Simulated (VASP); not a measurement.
# Au2S (Pn-3m) in VASP: further runs, part 2 of 2

VASP 6.6.1. Earlier steps stand in the parts before.

**3. Single point, r2SCAN (volume scaled by 0.97)**

File POSCAR:

```
Au2S
1.0
    5.2248729017      0.0000000000      0.0000000000
    0.0000000000      5.2248729017      0.0000000000
    0.0000000000      0.0000000000      5.2248729017
S Au
2 4
Direct
    0.0000000000      0.0000000000      0.0000000000
    0.5000000000      0.5000000000      0.5000000000
    0.2500000000      0.2500000000      0.2500000000
    0.2500000000      0.7500000000      0.7500000000
    0.7500000000      0.7500000000      0.2500000000
    0.7500000000      0.2500000000      0.7500000000
```

File INCAR.step1:

```
PREC = Accurate
ENCUT = 520
ISMEAR = 0
SIGMA = 0.02
LREAL = False
LASPH = True
NELM = 80
NBANDS = 37
GGA = PE
ALGO = Normal
EDIFF = 1E-4
LWAVE = True
LCHARG = False
```

File INCAR.step2:

```
PREC = Accurate
ENCUT = 520
EDIFF = 1E-7
ISMEAR = 0
SIGMA = 0.02
LREAL = False
LASPH = True
NELM = 80
ALGO = Normal
ISIF = 2
LWAVE = False
LCHARG = False
METAGGA = R2SCAN
LMIXTAU = True
NBANDS = 37
ISTART = 1
```

File KPOINTS:

```
Automatic mesh
0
Gamma
  6 6 6
```

Potentials or basis: VASP PAW PBE potentials, release 64 (S, Au).

Run with:

```console
$ cat potpaw_PBE.64/S/POTCAR potpaw_PBE.64/Au/POTCAR > POTCAR
$ cp INCAR.step1 INCAR
$ mpirun -np 1 vasp_std > vasp.out
$ cp INCAR.step2 INCAR
$ mpirun -np 1 vasp_std > vasp.out
```

OUTCAR:

```text
PREC = Accurate
   ENCUT = 520
   EDIFF = 1E-7
   ISMEAR = 0
   LREAL = False
   LASPH = True
   NELM = 80
   ISIF = 2
   METAGGA = R2SCAN
   ISTART = 1

 ion  position               nearest neighbor table
   1  0.000  0.000  0.000-   3 2.26   4 2.26   5 2.26   6 2.26
   2  0.500  0.500  0.500-   3 2.26   4 2.26   5 2.26   6 2.26
   3  0.250  0.250  0.250-   1 2.26   2 2.26
   4  0.250  0.750  0.750-   1 2.26   2 2.26
   5  0.750  0.750  0.250-   1 2.26   2 2.26
   6  0.750  0.250  0.750-   1 2.26   2 2.26

  LATTYP: Found a simple cubic cell.
 ALAT       =     5.2248729017

  Lattice vectors:

 A1 = (   5.2248729017,   0.0000000000,   0.0000000000)
 A2 = (   0.0000000000,   5.2248729017,   0.0000000000)
 A3 = (   0.0000000000,   0.0000000000,   5.2248729017)

Analysis of symmetry for initial positions (statically):
=====================================================================
 Subroutine PRICEL returns:
 Original cell was already a primitive cell.

 Routine SETGRP: Setting up the symmetry group for a
 simple cubic supercell.

 Subroutine GETGRP returns: Found 48 space group operations
 (whereof 24 operations were pure point group operations)
 out of a pool of 48 trial point group operations.

The static configuration has the point symmetry T_d .
 The point group associated with its full space group is O_h .

Analysis of symmetry for dynamics (positions and initial velocities):
=====================================================================
 Subroutine PRICEL returns:
 Original cell was already a primitive cell.

 Routine SETGRP: Setting up the symmetry group for a
 simple cubic supercell.

 Subroutine GETGRP returns: Found 48 space group operations
 (whereof 24 operations were pure point group operations)
 out of a pool of 48 trial point group operations.
[... 123 lines left out ...]
   IMIX   =      4    mixing-type and parameters
     AMIX     =   0.40;   BMIX     =  1.00
     AMIX_MAG =   1.60;   BMIX_MAG =  1.00
  volume/ion in A,a.u.               =      23.77       160.43
  Fermi-wavevector in a.u.,A,eV,Ry     =   1.198750  2.265308 19.551577  1.437000
  Thomas-Fermi vector in A             =   2.334630
   LORBIT       =      0    0 simple, 1 ext, 2 COOP (PROOUT), +10 PAW based schemes
   METAGGA = R2SCAN    functional components
   LHFCALC =     F    Hartree Fock is set to
   AEXX    =    0.0000 exact exchange contribution
   IVDW    =     0    specifies the selected vdW correction
   LEPSILON=     F    determine dielectric tensor
   LRPA    =     F    only Hartree local field effects (RPA)
 non-spin polarized calculation
 Gauss-broadening in eV      SIGMA  =   0.02
  energy-cutoff  :      520.00
  volume of cell :      142.64
 maximum number of plane-waves:      3887
 NGX is ok and might be reduce to    40
   NGX = 19   NGY = 19   NGZ = 19

 number of electron      56.0000010 magnetization

 Free energy of the ion-electron system (eV)
  ---------------------------------------------------
  ext. energy  EPLUGINS =         0.00000000
  ---------------------------------------------------
  free energy    TOTEN  =      -219.08663646 eV

  energy without entropy =     -219.08663646  energy(sigma->0) =     -219.08663646

 E-fermi :   3.5529     XC(G=0): -10.4746

 val. band max:        3.4529701170   @ k =   0.0000   0.0000   0.0000
 cond. band min:       5.7589914884   @ k =   0.0000   0.0000   0.0000
 fundamental gap:      2.3060213714
 Fermi energy:         3.5529467352

 k-point     1 :       0.0000    0.0000    0.0000
  band No.  band energies     occupation
      1     -11.4848      2.00000
      2      -9.9630      2.00000
      3      -3.6999      2.00000
      4      -3.6999      2.00000
      5      -3.6999      2.00000
      6      -0.3871      2.00000
[... 789 lines left out ...]
     36      11.1772      0.00000
     37      11.8288      0.00000

------------------------ aborting loop because EDIFF is reached ----------------------------------------

  FORCE on cell =-STRESS in cart. coord.  units (eV):
  Direction    XX          YY          ZZ          XY          YZ          ZX
  --------------------------------------------------------------------------------------
  -------------------------------------------------------------------------------------
  Total        2.1786882      2.1786882      2.1786882      0.0000000     -0.0000000      0.0000000
  in kB       24.4725078     24.4725078     24.4725078      0.0000000     -0.0000000      0.0000000
  external PRESSURE =      24.4725078 kB  Pullay stress =       0.0000000 kB

 VOLUME and BASIS-vectors are now :
 -----------------------------------------------------------------------------
  energy-cutoff  :      520.00
  volume of cell :      142.64
      direct lattice vectors                 reciprocal lattice vectors
     5.224872902  0.000000000  0.000000000     0.191392215  0.000000000  0.000000000
     0.000000000  5.224872902  0.000000000     0.000000000  0.191392215  0.000000000
     0.000000000  0.000000000  5.224872902     0.000000000  0.000000000  0.191392215

 POSITION                                       TOTAL-FORCE (eV/Angst)
 -----------------------------------------------------------------------------------
      0.00000      0.00000      0.00000        -0.000000      0.000000      0.000000
      2.61244      2.61244      2.61244        -0.000000      0.000000      0.000000
      1.30622      1.30622      1.30622         0.000000      0.000000     -0.000000
      1.30622      3.91865      3.91865         0.000000     -0.000000     -0.000000
      3.91865      3.91865      1.30622        -0.000000      0.000000     -0.000000
      3.91865      1.30622      3.91865         0.000000     -0.000000     -0.000000
 -----------------------------------------------------------------------------------
    total drift:                                0.000000     -0.000000     -0.000000

  FREE ENERGIE OF THE ION-ELECTRON SYSTEM (eV)
  ---------------------------------------------------
  free  energy   TOTEN  =      -219.0866364610 eV

  energy  without entropy=     -219.0866364610  energy(sigma->0) =     -219.08663646
```

OUTCAR.step1:

```text
PREC = Accurate
   ENCUT = 520
   ISMEAR = 0
   LREAL = False
   LASPH = True
[... 1031 lines left out ...]
      1.30622      1.30622      1.30622        -0.000000      0.000000      0.000000
      1.30622      3.91865      3.91865        -0.000000      0.000000     -0.000000
      3.91865      3.91865      1.30622         0.000000     -0.000000     -0.000000
      3.91865      1.30622      3.91865        -0.000000      0.000000     -0.000000
 -----------------------------------------------------------------------------------
    total drift:                                0.000000     -0.000000     -0.000000

  FREE ENERGIE OF THE ION-ELECTRON SYSTEM (eV)
  ---------------------------------------------------
  free  energy   TOTEN  =       -21.5851608122 eV

  energy  without entropy=      -21.5851608122  energy(sigma->0) =      -21.58516081
```

OSZICAR.step1:

```text
N       E                     dE             d eps       ncg     rms          rms(c)
DAV:   1     0.337989748716E+03    0.33799E+03   -0.26846E+04  1480   0.137E+03
DAV:   2    -0.658533192555E+01   -0.34458E+03   -0.32897E+03  1665   0.284E+02
DAV:   3    -0.227597247467E+02   -0.16174E+02   -0.15968E+02  1766   0.579E+01
DAV:   4    -0.230031693193E+02   -0.24344E+00   -0.24312E+00  1636   0.788E+00
DAV:   5    -0.230073833888E+02   -0.42141E-02   -0.42137E-02  1781   0.107E+00    0.203E+01
DAV:   6    -0.216262268991E+02    0.13812E+01   -0.50276E+00  1550   0.144E+01    0.129E+01
DAV:   7    -0.216019561535E+02    0.24271E-01   -0.35017E-01  1593   0.272E+00    0.633E+00
DAV:   8    -0.215855843372E+02    0.16372E-01   -0.25313E-02  1643   0.842E-01    0.577E-01
DAV:   9    -0.215851091683E+02    0.47517E-03   -0.26103E-03  1628   0.328E-01    0.265E-01
DAV:  10    -0.215851608122E+02   -0.51644E-04   -0.68200E-04  1531   0.110E-01
   1 F= -.21585161E+02 E0= -.21585161E+02  d E =-.491174E-14
```

Run time: 7.9 min. Hardware: 1 thread of Oxide Virtual Turin-like, shared host; peak memory 0.26 GiB.

Results:

```yaml
Free_energy: -219.0866 eV
Pressure: 2.4 GPa
Band_gap_on_the_k_mesh: 2.31 eV, direct
```

Levels at points of the mesh, in eV from the valence-band top:
| k point | band 24 | band 25 | band 26 | band 27 | band 28 | band 29 | band 30 | band 31 | band 32 | band 33 |
| --- | --- | --- | --- | --- | --- | --- | --- | --- | --- | --- |
| (0.00, 0.00, 0.00) | -1.78 | -1.78 | 0.00 | 0.00 | 0.00 | 2.31 | 2.31 | 2.68 | 6.97 | 6.97 |
| (0.50, 0.00, 0.00) | -1.95 | -0.69 | -0.69 | -0.43 | -0.43 | 4.72 | 4.72 | 4.74 | 4.74 | 5.09 |
| (0.50, 0.50, 0.00) | -1.72 | -0.69 | -0.69 | -0.61 | -0.61 | 2.87 | 2.87 | 4.39 | 4.39 | 6.56 |
| (0.50, 0.50, 0.50) | -1.84 | -1.00 | -0.73 | -0.73 | -0.73 | 3.89 | 3.89 | 3.89 | 5.82 | 6.15 |

Caveat: the PAW data sets were made with another functional, which shifts forces and pressure a little; spin-orbit coupling is left out, which moves the levels of the heavy elements. A k mesh can miss the band edges.
